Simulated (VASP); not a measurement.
# Ba4Bi3 (I-43d) in VASP: single point with r2SCAN

Aim: the single point of Ba4Bi3 with r2SCAN.

Program: VASP 6.6.1. These are calculated values, not measurements. Logs are shortened: lines on timing, memory, paths and dates and some standing lists are left out, and cuts for length are marked.

**1. The cell of the first run**

The structure is cubic, space group I-43d (No. 220). The conventional cell has a = 10.541 Å, b = 10.541 Å, c = 10.541 Å, α = 90.00°, β = 90.00°, γ = 90.00°. Ba (site symmetry 3) has 6 Bi at 3.54 to 3.77 Å and 5 Ba at 4.03 to 4.56 Å within 4.6 Å. Bi (site symmetry -4) has 8 Ba at 3.54 to 3.77 Å within 4.6 Å.

**2. Single point, r2SCAN**

Input file POSCAR:

```
Ba4Bi3
1.0
   -5.2705958500      5.2705958500      5.2705958500
    5.2705958500     -5.2705958500      5.2705958500
    5.2705958500      5.2705958500     -5.2705958500
Ba Bi
8 6
Direct
    0.1465758979      0.1465758979      0.1465758979
    0.8534241021      0.5000000000      0.0000000000
    0.5000000000      0.0000000000      0.3534241021
    0.0000000000      0.8534241021      0.5000000000
    0.3534241021      0.5000000000      0.0000000000
    0.6465758979      0.6465758979      0.6465758979
    0.0000000000      0.3534241021      0.5000000000
    0.5000000000      0.0000000000      0.8534241021
    0.2500000000      0.6250000000      0.3750000000
    0.3750000000      0.2500000000      0.6250000000
    0.7500000000      0.8750000000      0.1250000000
    0.1250000000      0.7500000000      0.8750000000
    0.6250000000      0.3750000000      0.2500000000
    0.8750000000      0.1250000000      0.7500000000
```

Input file INCAR.step1:

```
PREC = Accurate ; ENCUT = 520
ISMEAR = -1 ; SIGMA = 0.1
LREAL = F ; LASPH = T
NELM = 60 ; NBANDS = 98
GGA = PE ; ALGO = Normal
EDIFF = 1E-4 ; LWAVE = T
LCHARG = F ; KPAR = 4
```

Input file INCAR.step2:

```
PREC = Accurate ; ENCUT = 520
EDIFF = 1E-6 ; ISMEAR = -1
SIGMA = 0.1 ; LREAL = F
LASPH = T ; NELM = 60
ALGO = Normal ; ISIF = 2
LWAVE = F ; LCHARG = F
METAGGA = R2SCAN ; LMIXTAU = T
NBANDS = 98 ; ISTART = 1
KPAR = 4
```

Input file KPOINTS:

```
Automatic mesh
0
Gamma
  5 5 5
```

Potentials or basis: VASP PAW PBE potentials, release 64 (Ba_sv, Bi_d).

Command:

```sh
$ cat potpaw_PBE.64/Ba_sv/POTCAR potpaw_PBE.64/Bi_d/POTCAR > POTCAR
$ cp INCAR.step1 INCAR
$ mpirun -np 4 vasp_std > vasp.out
$ cp INCAR.step2 INCAR
$ mpirun -np 4 vasp_std > vasp.out
```

OUTCAR:

```text
PREC = Accurate
   ENCUT = 520
   EDIFF = 1E-6
   ISMEAR = -1
   LREAL = F
   LASPH = T
   NELM = 60
   ISIF = 2
   METAGGA = R2SCAN
   ISTART = 1

 ion  position               nearest neighbor table
   1  0.147  0.147  0.147-  12 3.54  14 3.54  11 3.54  10 3.77  13 3.77   9 3.77   3 4.03   5 4.03
                             7 4.03   6 4.56   6 4.56
   2  0.853  0.500  0.000-  12 3.54  14 3.54   9 3.54  10 3.77  13 3.77  11 3.77   8 4.03   6 4.03
                             4 4.03   5 4.56   5 4.56
   3  0.500  0.000  0.353-  10 3.54   9 3.54  14 3.54  12 3.77  13 3.77  11 3.77   7 4.03   1 4.03
                             5 4.03   8 4.56   8 4.56
   4  0.000  0.853  0.500-  10 3.54  11 3.54  14 3.54  12 3.77  13 3.77   9 3.77   6 4.03   8 4.03
                             2 4.03   7 4.56   7 4.56
   5  0.353  0.500  0.000-  11 3.54  10 3.54  13 3.54  12 3.77   9 3.77  14 3.77   1 4.03   3 4.03
                             7 4.03   2 4.56   2 4.56
   6  0.647  0.647  0.647-   9 3.54  13 3.54  10 3.54  12 3.77  11 3.77  14 3.77   2 4.03   4 4.03
                             8 4.03   1 4.56   1 4.56
   7  0.000  0.353  0.500-   9 3.54  13 3.54  12 3.54  10 3.77  11 3.77  14 3.77   3 4.03   5 4.03
                             1 4.03   4 4.56   4 4.56
   8  0.500  0.000  0.853-  11 3.54  12 3.54  13 3.54  10 3.77   9 3.77  14 3.77   2 4.03   6 4.03
                             4 4.03   3 4.56   3 4.56
   9  0.250  0.625  0.375-   7 3.54   6 3.54   2 3.54   3 3.54   5 3.77   1 3.77   4 3.77   8 3.77
[... 7 lines left out ...]
  13  0.625  0.375  0.250-   5 3.54   6 3.54   7 3.54   8 3.54   1 3.77   2 3.77   3 3.77   4 3.77

  14  0.875  0.125  0.750-   1 3.54   2 3.54   4 3.54   3 3.54   5 3.77   6 3.77   7 3.77   8 3.77

  LATTYP: Found a body centered cubic cell.
 ALAT       =    10.5411917000

  Lattice vectors:

 A1 = (  -5.2705958500,   5.2705958500,   5.2705958500)
 A2 = (   5.2705958500,  -5.2705958500,   5.2705958500)
 A3 = (   5.2705958500,   5.2705958500,  -5.2705958500)

Analysis of symmetry for initial positions (statically):
=====================================================================
 Subroutine PRICEL returns:
 Original cell was already a primitive cell.

 Routine SETGRP: Setting up the symmetry group for a
 body centered cubic supercell.

 Subroutine GETGRP returns: Found 24 space group operations
 (whereof  3 operations were pure point group operations)
 out of a pool of 48 trial point group operations.

The static configuration has the point symmetry C_3 .
 The point group associated with its full space group is T_d .

Analysis of symmetry for dynamics (positions and initial velocities):
=====================================================================
 Subroutine PRICEL returns:
 Original cell was already a primitive cell.

 Routine SETGRP: Setting up the symmetry group for a
 body centered cubic supercell.

 Subroutine GETGRP returns: Found 24 space group operations
 (whereof  3 operations were pure point group operations)
 out of a pool of 48 trial point group operations.

The dynamic configuration has the point symmetry C_3 .
 The point group associated with its full space group is T_d .

 Subroutine INISYM returns: Found 24 space group operations
 (whereof  3 operations are pure point group operations),
 and found     1 'primitive' translations

----------------------------------------------------------------------------------------

                                     Primitive cell

  volume of cell :     585.6513

  direct lattice vectors                    reciprocal lattice vectors
    -5.270595850  5.270595850  5.270595850     0.000000000  0.094865934  0.094865934
     5.270595850 -5.270595850  5.270595850     0.094865934  0.000000000  0.094865934
     5.270595850  5.270595850 -5.270595850     0.094865934  0.094865934  0.000000000

  length of vectors
     9.128939798  9.128939798  9.128939798     0.134160691  0.134160691  0.134160691

  position of ions in fractional coordinates (direct lattice)
     0.146575898  0.146575898  0.146575898
     0.853424102  0.500000000  0.000000000
     0.500000000  0.000000000  0.353424102
     0.000000000  0.853424102  0.500000000
     0.353424102  0.500000000  0.000000000
     0.646575898  0.646575898  0.646575898
     0.000000000  0.353424102  0.500000000
     0.500000000  0.000000000  0.853424102
[... 38 lines left out ...]

  Length of vectors
     0.026832138  0.026832138  0.026832138

  Shift w.r.t. Gamma in fractional coordinates (k-lattice)
     0.000000000  0.000000000  0.000000000

 Subroutine IBZKPT returns following result:
 ===========================================

 Found     10 irreducible k-points:

 Following reciprocal coordinates:
            Coordinates               Weight
  0.000000  0.000000  0.000000      1.000000
  0.200000  0.000000  0.000000     12.000000
  0.400000  0.000000  0.000000     12.000000
  0.200000  0.200000  0.000000     24.000000
  0.400000  0.200000  0.000000     24.000000
  0.200000  0.200000  0.200000      8.000000
 -0.200000  0.200000  0.200000      6.000000
 -0.400000  0.400000  0.200000     24.000000
 -0.400000 -0.400000  0.200000      8.000000
 -0.400000  0.400000  0.400000      6.000000
   k-points           NKPTS =     10   k-points in BZ     NKDIM =     10   number of bands    NBANDS=     98
   number of dos      NEDOS =    301   number of ions     NIONS =     14
   total plane-waves  NPLWV = 343000
   dimension x,y,z NGX =    70 NGY =   70 NGZ =   70
   dimension x,y,z NGXF=   140 NGYF=  140 NGZF=  140
   ions per type =               8   6
   NGX,Y,Z   is equivalent  to a cutoff of  12.75, 12.75, 12.75 a.u.
   NGXF,Y,Z  is equivalent  to a cutoff of  25.50, 25.50, 25.50 a.u.
 SYSTEM =  unknown system
   PREC   = accura    normal or accurate (medium, high low for compatibility)
   ISTART =      1    job   : 0-new  1-cont  2-samecut
   ICHARG =      0    charge: 1-file 2-atom 10-const
   ISPIN  =      1    spin polarized calculation?
   LNONCOLLINEAR =      F non collinear calculations
   LSORBIT =      F    spin-orbit coupling
   LASPH  =      T    aspherical Exc in radial PAW
   ENCUT  =  520.0 eV  38.22 Ry    6.18 a.u.  16.97 16.97 16.97*2*pi/ulx,y,z
   NELM   =     60;   NELMIN=  2; NELMDL=  0     # of ELM steps
   EDIFF  = 0.1E-05   stopping-criterion for ELM
   LREAL  =      F    real-space projection
   EDIFFG = 0.1E-04   stopping-criterion for IOM
   NSW    =      0    number of steps for IOM
   IBRION =     -1    ionic relax: 0-MD 1-quasi-New 2-CG
   NFREE  =      0    steps in history (QN), initial steepest desc. (CG)
   ISIF   =      2    stress and relaxation
   ISYM   =      2    0-nonsym 1-usesym 2-fastsym
   POTIM  = 0.5000    time-step for ionic-motion
   TEBEG  =    0.0;   TEEND  =   0.0 temperature during run
   PSTRESS=    0.0 pullay stress
   NELECT =     170.0000    total number of electrons
   NUPDOWN=      -1.0000    fix difference up-down
   EMIN   =  10.00;   EMAX   =-10.00  energy-range for DOS
   EFERMI =   0.00;   METHOD = LEGACY
   ISMEAR =    -1;   SIGMA  =   0.10  broadening in eV -4-tet -1-fermi 0-gaus
   EFERMI_NEDOS =   21; number of points for ismear=-14 and -15
   IALGO  =     38    algorithm
   IMIX   =      4    mixing-type and parameters
     AMIX     =   0.40;   BMIX     =  1.00
     AMIX_MAG =   1.60;   BMIX_MAG =  1.00
  volume/ion in A,a.u.               =      41.83       282.30
  Fermi-wavevector in a.u.,A,eV,Ry     =   1.083955  2.048379 15.986293  1.174959
  Thomas-Fermi vector in A             =   2.220034
   LORBIT       =      0    0 simple, 1 ext, 2 COOP (PROOUT), +10 PAW based schemes
   METAGGA = R2SCAN    functional components
   LHFCALC =     F    Hartree Fock is set to
   AEXX    =    0.0000 exact exchange contribution
   IVDW    =     0    specifies the selected vdW correction
   LEPSILON=     F    determine dielectric tensor
   LRPA    =     F    only Hartree local field effects (RPA)
 non-spin polarized calculation
  energy-cutoff  :      520.00
  volume of cell :      585.65
 maximum number of plane-waves:     15819
 NGX is ok and might be reduce to    70
   NGX = 33   NGY = 33   NGZ = 33

 number of electron     169.9999985 magnetization

 Free energy of the ion-electron system (eV)
  ---------------------------------------------------
  ext. energy  EPLUGINS =         0.00000000
  ---------------------------------------------------
  free energy    TOTEN  =      -578.41678509 eV

  energy without entropy =     -578.07105081  energy(sigma->0) =     -578.24391795

 E-fermi :   3.1538     XC(G=0):  -9.2220

 val. band max:        3.1181287189   @ k =  -0.4000   0.4000   0.2000
 cond. band min:       3.1861542345   @ k =   0.2000   0.2000   0.0000
 fundamental gap:      0.0680255156
 Fermi energy:         3.1538149548

 k-point     1 :       0.0000    0.0000    0.0000
  band No.  band energies     occupation
      1     -25.5310      2.00000
      2     -25.5105      2.00000
      3     -25.4744      2.00000
      4     -25.4744      2.00000
      5     -25.4744      2.00000
      6     -25.4664      2.00000
[... 989 lines left out ...]
     96       6.5616      0.00000
     97       6.5847      0.00000
 [bands above 97 left out]

------------------------ aborting loop because EDIFF is reached ----------------------------------------

  FORCE on cell =-STRESS in cart. coord.  units (eV):
  Direction    XX          YY          ZZ          XY          YZ          ZX
  --------------------------------------------------------------------------------------
  -------------------------------------------------------------------------------------
  Total        5.2759763      5.2759763      5.2759763      0.0000000      0.0000000      0.0000000
  in kB       14.4335873     14.4335873     14.4335873      0.0000000      0.0000000      0.0000000
  external PRESSURE =      14.4335873 kB  Pullay stress =       0.0000000 kB

 VOLUME and BASIS-vectors are now :
 -----------------------------------------------------------------------------
  energy-cutoff  :      520.00
  volume of cell :      585.65
      direct lattice vectors                 reciprocal lattice vectors
    -5.270595850  5.270595850  5.270595850     0.000000000  0.094865934  0.094865934
     5.270595850 -5.270595850  5.270595850     0.094865934  0.000000000  0.094865934
     5.270595850  5.270595850 -5.270595850     0.094865934  0.094865934  0.000000000

 POSITION                                       TOTAL-FORCE (eV/Angst)
 -----------------------------------------------------------------------------------
      0.77254      0.77254      0.77254         0.006218      0.006218      0.006218
     -1.86276      1.86276      7.13335         0.006218     -0.006218     -0.006218
     -0.77254      4.49805      0.77254        -0.006218     -0.006218      0.006218
      7.13335     -1.86276      1.86276        -0.006218      0.006218     -0.006218
      0.77254     -0.77254      4.49805         0.006218     -0.006218     -0.006218
      3.40784      3.40784      3.40784         0.006218      0.006218      0.006218
      4.49805      0.77254     -0.77254        -0.006218      0.006218     -0.006218
      1.86276      7.13335     -1.86276        -0.006218     -0.006218      0.006218
      3.95295      0.00000      2.63530         0.000000     -0.000000     -0.000000
      2.63530      3.95295      0.00000         0.000000     -0.000000     -0.000000
      1.31765      0.00000      7.90589         0.000000     -0.000000     -0.000000
      7.90589      1.31765      0.00000         0.000000     -0.000000     -0.000000
      0.00000      2.63530      3.95295         0.000000     -0.000000     -0.000000
      0.00000      7.90589      1.31765         0.000000     -0.000000     -0.000000
 -----------------------------------------------------------------------------------
    total drift:                               -0.000000     -0.000000     -0.000000

  FREE ENERGIE OF THE ION-ELECTRON SYSTEM (eV)
  ---------------------------------------------------
  free  energy   TOTEN  =      -578.4167850853 eV

  energy  without entropy=     -578.0710508143  energy(sigma->0) =     -578.24391795
```

Run time: 27 min. Hardware: 4 MPI ranks of Intel Xeon Platinum 8175M at 2.50GHz (Skylake/Cascade Lake), shared host; peak memory 1.1 GiB.

Results:

```yaml
Free_energy: -578.4168 eV
Pressure: 1.4 GPa
Largest_force: 0.011 eV/Å
Band_gap_on_the_k_mesh: zero (bands 85 and 86 overlap by 0.64 eV)
```

Forces on the atoms (eV/Å):
```
Ba   0.006  0.006  0.006
Ba   0.006 -0.006 -0.006
Ba  -0.006 -0.006  0.006
Ba  -0.006  0.006 -0.006
Ba   0.006 -0.006 -0.006
Ba   0.006  0.006  0.006
Ba  -0.006  0.006 -0.006
Ba  -0.006 -0.006  0.006
Bi   0.000  0.000  0.000
Bi   0.000  0.000  0.000
Bi   0.000  0.000  0.000
Bi   0.000  0.000  0.000
Bi   0.000  0.000  0.000
Bi   0.000  0.000  0.000
```

Levels at points of the mesh, in eV from the Fermi level:
```csv
k point,band 82,band 83,band 84,band 85,band 86,band 87,band 88,band 89,band 90,band 91
"(0.00, 0.00, 0.00)",-0.48,-0.48,0.47,0.47,0.47,1.49,1.49,1.95,1.95,1.95
```

Caveat: the PAW data sets were made with another functional, which shifts forces and pressure a little; spin-orbit coupling is left out, which moves the levels of the heavy elements.

The gap in the log of VASP goes by the Fermi energy; the results here count the filled bands.